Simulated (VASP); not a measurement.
# CuRhO2: X-ray absorption with a core hole

Aim: an X-ray absorption edge of CuRhO2 by the supercell core-hole method. The cell has space group R-3m. The start is a cell from a database of measured crystal structures.

Calculated with VASP 6.6.1; LDA, spin-polarised from a ferromagnetic start; plane waves and PAW (Cu, Rh_pv, Cu, O), in the first sound run; inputs show where later runs differ.

The database entry behind the starting cell differs from later determinations by our own check (c about 0.4 % long), so it need not match the best structure at ambient conditions.

**1. Starting point**

The structure is trigonal, space group R-3m (No. 166). Conventional cell: a = 3.075 Å, b = 3.075 Å, c = 17.165 Å, α = 90.00°, β = 90.00°, γ = 120.00°. Cu has 2 O at 1.91 Å nearest. Rh has 6 O at 2.02 Å nearest. Nearest to O lie 1 Cu at 1.91 Å and 3 Rh at 2.02 Å. Farther neighbours and most contacts between anions are not listed.

As a file:

```cif
data_structure
_symmetry_space_group_name_H-M 'R-3m:H'
_symmetry_Int_Tables_number 166
_cell_length_a 3.0750
_cell_length_b 3.0750
_cell_length_c 17.1650
_cell_angle_alpha 90.000
_cell_angle_beta 90.000
_cell_angle_gamma 120.000
_cell_volume 140.56
loop_
_atom_site_label
_atom_site_type_symbol
_atom_site_symmetry_multiplicity
_atom_site_Wyckoff_symbol
_atom_site_fract_x
_atom_site_fract_y
_atom_site_fract_z
_atom_site_occupancy
Cu1 Cu 3 a 0.00000 0.00000 0.00000 1
Rh1 Rh 3 b 0.66667 0.33333 0.83333 1
O1 O 6 c 0.00000 0.00000 0.88900 1
```

**2. Supercell without a hole**

The cell without a hole gives, with ICORELEVEL = 1, the Kohn-Sham core levels of the initial state. It is a supercell, which puts a hole 6.2 Å from its nearest image.

File INCAR:

```
SYSTEM = CuRhO2
PREC = Accurate
ENCUT = 400
EDIFF = 1E-05
NELM = 100
ISMEAR = 0
SIGMA = 0.05
LREAL = .FALSE.
ALGO = Normal
GGA = CA
NBANDS = 105
ISPIN = 2
MAGMOM = 1 0 0 0 0 1 1 1 0 0 0 0 0 0 0 0
LASPH = .TRUE.
LMAXMIX = 4
LWAVE = .FALSE.
LCHARG = .FALSE.
KPAR = 4
NCORE = 2
ICORELEVEL = 1
```

File POSCAR:

```
CuRhO2
1.0
   -6.1500000000      0.0000000000      0.0000000000
    3.0750000000     -5.3260562334      0.0000000000
   -3.0750000000     -1.7753520778      5.7216666667
Cu Rh Cu O
1 4 3 8
Direct
    0.5000000000      0.5000000000      0.0000000000
    0.5000000000      0.0000000000      0.5000000000
    0.5000000000      0.5000000000      0.5000000000
    0.0000000000      0.0000000000      0.5000000000
    0.0000000000      0.5000000000      0.5000000000
    0.5000000000      0.0000000000      0.0000000000
    0.0000000000      0.5000000000      0.0000000000
    0.0000000000      0.0000000000      0.0000000000
    0.7220000000      0.6110000000      0.6670000000
    0.7220000000      0.1110000000      0.6670000000
    0.2220000000      0.6110000000      0.6670000000
    0.2220000000      0.1110000000      0.6670000000
    0.2780000000      0.3890000000      0.3330000000
    0.2780000000      0.8890000000      0.3330000000
    0.7780000000      0.3890000000      0.3330000000
    0.7780000000      0.8890000000      0.3330000000
```

File KPOINTS:

```
Automatic mesh
0
Gamma
4 3 3
0 0 0
```

PAW data sets: Cu, Rh_pv, Cu and O (PBE family, release 64).

Started as:

```console
$ mpirun -np 8 vasp_std
```

Output:

```text
[banner, memory and clock lines left out]
running    8 mpi-ranks, on    1 nodes
 distrk:  each k-point on    2 cores,    4 groups
 distr:  one band on    2 cores,    1 groups

 POSCAR found type information on POSCAR CuRhCuO
 POSCAR found :  4 types and      16 ions
|                                                                             |
|               ----> ADVICE to this user running VASP <----                  |
|                                                                             |
|     You enforced a specific xc type in the INCAR file but a different       |
|     [... a line on the potential file left out ...]
|     I HOPE YOU KNOW WHAT YOU ARE DOING!                                     |
|                                                                             |

 LDA part: xc-table for (Slater(with rela. corr.)+CA(PZ))
 , standard interpolation
|                                                                             |
|           W    W    AA    RRRRR   N    N  II  N    N   GGGG   !!!           |
|           W    W   A  A   R    R  NN   N  II  NN   N  G    G  !!!           |
|           W    W  A    A  R    R  N N  N  II  N N  N  G       !!!           |
|           W WW W  AAAAAA  RRRRR   N  N N  II  N  N N  G  GGG   !            |
|           WW  WW  A    A  R   R   N   NN  II  N   NN  G    G                |
|           W    W  A    A  R    R  N    N  II  N    N   GGGG   !!!           |
|                                                                             |
|     Your reciprocal lattice and k-lattice belong to different lattice       |
|     classes:                                                                |
|                                                                             |
|        The reciprocal lattice is rhombohedral (trigonal),                   |
|        whereas your k-lattice is triclinic.                                 |
|                                                                             |
|     Results are often still useful ...                                      |
|                                                                             |

 POSCAR, INCAR and KPOINTS ok, starting setup
 FFT: planning ... GRIDC
 FFT: planning ... GRID_SOFT
 FFT: planning ... GRID
 WAVECAR not read
 entering main loop
       N       E                     dE             d eps       ncg     rms          rms(c)
DAV:   1     0.201042616811E+04    0.20104E+04   -0.61924E+04  8500   0.161E+03
DAV:   2     0.207170124813E+03   -0.18033E+04   -0.16488E+04  8428   0.511E+02
DAV:   3    -0.981162829005E+02   -0.30529E+03   -0.27430E+03  8277   0.205E+02
DAV:   4    -0.125967962509E+03   -0.27852E+02   -0.26690E+02 11656   0.687E+01
DAV:   5    -0.126653503353E+03   -0.68554E+00   -0.68271E+00 12008   0.123E+01    0.605E+01
DAV:   6    -0.121421081614E+03    0.52324E+01   -0.11560E+02 11288   0.128E+02    0.277E+01
DAV:   7    -0.109743935611E+03    0.11677E+02   -0.48030E+01 10501   0.126E+02    0.198E+01
DAV:   8    -0.110323863626E+03   -0.57993E+00   -0.95834E+00 10760   0.144E+01    0.114E+01
DAV:   9    -0.110114659750E+03    0.20920E+00   -0.84634E-01 10599   0.809E+00    0.332E+00
DAV:  10    -0.110001833804E+03    0.11283E+00   -0.59960E-01 11198   0.117E+01    0.111E+00
DAV:  11    -0.109997868459E+03    0.39653E-02   -0.76876E-02 12166   0.298E+00    0.269E-01
DAV:  12    -0.109997943417E+03   -0.74958E-04   -0.38531E-03 11752   0.425E-01    0.138E-01
DAV:  13    -0.109997765739E+03    0.17768E-03   -0.26962E-04 11528   0.290E-01    0.915E-02
DAV:  14    -0.109997725763E+03    0.39976E-04   -0.10944E-04 10176   0.192E-01    0.389E-02
DAV:  15    -0.109997733720E+03   -0.79566E-05   -0.13041E-04  9360   0.158E-01    0.472E-02
DAV:  16    -0.109997717993E+03    0.15727E-04   -0.42155E-05  7120   0.102E-01    0.828E-03
DAV:  17    -0.109997717989E+03    0.37435E-08   -0.63951E-06  5272   0.258E-02
   1 F= -.10999772E+03 E0= -.10999772E+03  d E =-.158151E-19  mag=     0.0001
```

Elapsed: 46 s, on 8 MPI ranks of AMD EPYC 9R45, shared host; peak memory 2.3 GiB; 6 min of CPU time.

Lines that name or quote the potential files are left out of all logs, and their timing lines are given in words.

Parts of OUTCAR (step 2):

```text
ion  position               nearest neighbor table
   1  0.500  0.500  0.000-   9 1.91  13 1.91
   2  0.500  0.000  0.500-  12 2.02  16 2.02  14 2.02  10 2.02  15 2.02  11 2.02   4 3.08   4 3.08
                             5 3.08   3 3.08   3 3.08   5 3.08
   3  0.500  0.500  0.500-  11 2.02  15 2.02  13 2.02   9 2.02  12 2.02  16 2.02   5 3.08   5 3.08
                             2 3.08   2 3.08   4 3.08   4 3.08
   4  0.000  0.000  0.500-  10 2.02  14 2.02  12 2.02  16 2.02   9 2.02  13 2.02   2 3.08   2 3.08
                             5 3.08   5 3.08   3 3.08   3 3.08
   5  0.000  0.500  0.500-   9 2.02  13 2.02  11 2.02  15 2.02  14 2.02  10 2.02   3 3.08   3 3.08
                             4 3.08   4 3.08   2 3.08   2 3.08
   6  0.500  0.000  0.000-  10 1.91  14 1.91
   7  0.000  0.500  0.000-  11 1.91  15 1.91
   8  0.000  0.000  0.000-  12 1.91  16 1.91
   9  0.722  0.611  0.667-   1 1.91   5 2.02   3 2.02   4 2.02
  10  0.722  0.111  0.667-   6 1.91   4 2.02   2 2.02   5 2.02
  11  0.222  0.611  0.667-   7 1.91   3 2.02   5 2.02   2 2.02
  12  0.222  0.111  0.667-   8 1.91   2 2.02   4 2.02   3 2.02
  13  0.278  0.389  0.333-   1 1.91   5 2.02   3 2.02   4 2.02
  14  0.278  0.889  0.333-   6 1.91   4 2.02   2 2.02   5 2.02
  15  0.778  0.389  0.333-   7 1.91   3 2.02   5 2.02   2 2.02
  16  0.778  0.889  0.333-   8 1.91   2 2.02   4 2.02   3 2.02

  LATTYP: Found a trigonal (rhomboedric) cell.
 ALAT       =     6.7338673469
 COS(alpha) =     0.5829471222

 Subroutine GETGRP returns: Found 12 space group operations
 (whereof  4 operations were pure point group operations)

The static configuration has the point symmetry C_2h.
 The point group associated with its full space group is D_3d.

 Found     19 irreducible k-points:

   k-points           NKPTS =     19   k-points in BZ     NKDIM =     19   number of bands    NBANDS=    105

   dimension x,y,z NGX =    40 NGY =   40 NGZ =   48
   dimension x,y,z NGXF=    80 NGYF=   80 NGZF=   96

   ENCUT  =  400.0 eV  29.40 Ry    5.42 a.u.  10.03 10.03 10.98*2*pi/ulx,y,z

   NELECT =     152.0000    total number of electrons

 k-points in reciprocal lattice and weights: Automatic mesh
   0.00000000  0.00000000  0.00000000       0.028
   0.25000000  0.00000000 -0.00000000       0.056
   0.50000000  0.00000000 -0.00000000       0.028
   0.00000000  0.33333333  0.00000000       0.056
   0.25000000  0.33333333  0.00000000       0.056
   0.50000000  0.33333333  0.00000000       0.056
  -0.25000000  0.33333333  0.00000000       0.056
   0.00000000  0.00000000  0.33333333       0.056
   0.25000000  0.00000000  0.33333333       0.056
[...]
0.50000000 -0.33333333  0.33333333       0.056
  -0.25000000 -0.33333333  0.33333333       0.056

 the core state eigenenergies are
   1-  1s  -8842.3155  2s  -1054.5167  2p   -908.9892  3s   -106.0762  3p    -63.4459

   2-  1s -23025.1522  2s  -3330.3695  2p  -2983.4495  3s   -587.5971  3p   -473.5924
       3d   -291.4505  4s    -72.9310
   3-  1s -23025.1522  2s  -3330.3695  2p  -2983.4495  3s   -587.5971  3p   -473.5924
       3d   -291.4505  4s    -72.9310
   4-  1s -23025.1522  2s  -3330.3695  2p  -2983.4495  3s   -587.5971  3p   -473.5924
       3d   -291.4505  4s    -72.9310
   5-  1s -23025.1522  2s  -3330.3695  2p  -2983.4495  3s   -587.5971  3p   -473.5924
       3d   -291.4505  4s    -72.9310
   6-  1s  -8842.3156  2s  -1054.5168  2p   -908.9893  3s   -106.0763  3p    -63.4459

   7-  1s  -8842.3156  2s  -1054.5168  2p   -908.9893  3s   -106.0763  3p    -63.4459

   8-  1s  -8842.3156  2s  -1054.5168  2p   -908.9893  3s   -106.0763  3p    -63.4459

   9-  1s   -501.7332
  10-  1s   -501.7332
  11-  1s   -501.7332
  12-  1s   -501.7332
  13-  1s   -501.7332
  14-  1s   -501.7332
  15-  1s   -501.7332
  16-  1s   -501.7332

 E-fermi :   6.1098

 spin component 1
 k-point     1 :       0.0000    0.0000    0.0000
  band No.  band energies     occupation
    ...
     72       4.9254      1.00000
     73       5.1753      1.00000
     74       5.5174      1.00000
     75       5.5174      1.00000
     76       5.5174      1.00000
     77       7.5326      0.00000
     78       7.6311      0.00000
     79       7.6311      0.00000
     80       7.6311      0.00000
     81       8.3986      0.00000
    ...

 k-point     2 :       0.2500    0.0000   -0.0000
  band No.  band energies     occupation
    ...
     72       5.1344      1.00000
     73       5.2232      1.00000
     74       5.4053      1.00000
     75       5.5340      1.00000
     76       5.5340      1.00000
     77       6.8180      0.00000
     78       7.3301      0.00000
     79       7.3301      0.00000
     80       7.7989      0.00000
     81       8.3780      0.00000
    ...

 k-point     3 :       0.5000    0.0000   -0.0000
  band No.  band energies     occupation
    ...
     72       5.3468      1.00000
     73       5.4709      1.00000
     74       5.4709      1.00000
     75       5.5566      1.00000
     76       5.5566      1.00000
     77       7.3408      0.00000
     78       7.3408      0.00000
     79       7.4730      0.00000
     80       7.4730      0.00000
     81       7.8394      0.00000
    ...

 k-point     4 :       0.0000    0.3333    0.0000
  band No.  band energies     occupation
    ...
     72       5.0806      1.00000
     73       5.3253      1.00000
     74       5.4390      1.00000
     75       5.5397      1.00000
     76       5.5398      1.00000
     77       6.4972      0.00000
     78       7.4012      0.00000
     79       7.4012      0.00000
     80       7.5120      0.00000
     81       8.2514      0.00000
    ...

 k-point     5 :       0.2500    0.3333    0.0000
  band No.  band energies     occupation
    ...
     72       5.2846      1.00000
     73       5.3542      1.00000
     74       5.3830      1.00000
     75       5.5261      1.00000
     76       5.7488      1.00000
     77       7.0394      0.00000
     78       7.0693      0.00000
     79       7.2070      0.00000
     80       7.8480      0.00000
     81       7.9006      0.00000
    ...

 k-point     6 :       0.5000    0.3333    0.0000
  band No.  band energies     occupation
    ...
     72       5.1699      1.00000
     73       5.2322      1.00000
     74       5.4227      1.00000
     75       5.5043      1.00000
     76       5.7347      1.00000
     77       6.9023      0.00000
     78       7.1524      0.00000
     79       7.1645      0.00000
     80       7.8813      0.00000
     81       7.9602      0.00000
    ...

  Total       -9.8476631     -9.8476631    -22.9580898      0.0000000     -0.0000000      0.0000000
  in kB      -84.1860918    -84.1860918   -196.2650260      0.0000000     -0.0000000      0.0000000
  external PRESSURE =    -121.5457366 kB  Pullay stress =       0.0000000 kB

  energy-cutoff  :      400.00
  volume of cell :      187.41
      direct lattice vectors                 reciprocal lattice vectors
    -6.150000000  0.000000000  0.000000000    -0.162601626 -0.093878093 -0.116516167
     3.075000000 -5.326056233  0.000000000     0.000000000 -0.187756185 -0.058258083
    -3.075000000 -1.775352078  5.721666667     0.000000000  0.000000000  0.174774250

 POSITION                                       TOTAL-FORCE (eV/Angst)
 -----------------------------------------------------------------------------------
     -1.53750     -2.66303      0.00000         0.000000      0.000000      0.000000
     -4.61250     -0.88768      2.86083         0.000000     -0.000000      0.000000
     -3.07500     -3.55070      2.86083         0.000000      0.000000      0.000000
     -1.53750     -0.88768      2.86083         0.000000      0.000000      0.000000
      0.00000     -3.55070      2.86083         0.000000      0.000000      0.000000
     -3.07500      0.00000      0.00000         0.000000      0.000000      0.000000
      1.53750     -2.66303      0.00000         0.000000      0.000000      0.000000
      0.00000      0.00000      0.00000         0.000000      0.000000      0.000000
     -4.61250     -4.43838      3.81635         0.000000     -0.000000      1.199173
     -6.15000     -1.77535      3.81635         0.000004      0.000002      1.198862
     -1.53750     -4.43838      3.81635         0.000000     -0.000005      1.198862
     -3.07500     -1.77535      3.81635        -0.000004      0.000002      1.198862
     -1.53750     -2.66303      1.90532        -0.000000      0.000000     -1.199173
      0.00000     -5.32606      1.90532        -0.000004     -0.000002     -1.198862
     -4.61250     -2.66303      1.90532        -0.000000      0.000005     -1.198862
     -3.07500     -5.32606      1.90532         0.000004     -0.000002     -1.198862
 -----------------------------------------------------------------------------------
    total drift:                                0.000000     -0.000000      0.000000

  FREE ENERGIE OF THE ION-ELECTRON SYSTEM (eV)
  ---------------------------------------------------
  free  energy   TOTEN  =      -109.9977179892 eV

  energy  without entropy=     -109.9977179892  energy(sigma->0) =     -109.99771799

[... 6 further parts left out ...]
```

The magnetic state follows from one typed start and may not be the lowest. These are scalar-relativistic Kohn-Sham levels of the ground state, with no core hole, so they are not binding energies. The PAW data sets were made with PBE, though LDA sets exist; this is a small mismatch.

This step gave:

```
free energy (TOTEN) : -109.9977 eV
Fermi energy        : 6.110 eV
pressure            : -12.15 GPa
```

The two shallowest core shells; atoms whose shallowest level rounds to another's at 0.01 eV are left out. Core levels, by row:

```csv
atom,shell,level below the valence-band top (eV)
Cu1,3s,111.9
Cu1,3p,69.24
Rh2,3d,297.2
Rh2,4s,78.73
O9,1s,507.5
```

(Part 1 of 3 ends here.)

[Lines on the potential files, build, host, timing and source positions are cut from VASP's logs without a mark.]

[Logs are printed without paths, hosts, clocks, repeated set-up lines and the standing remarks that a program may print on its own settings, such as how far it seeks lower states.]

[Hosts, paths, dates, database ids (printed as entryN), source tags and the programs' standing remarks are cut or masked in the printed files.]
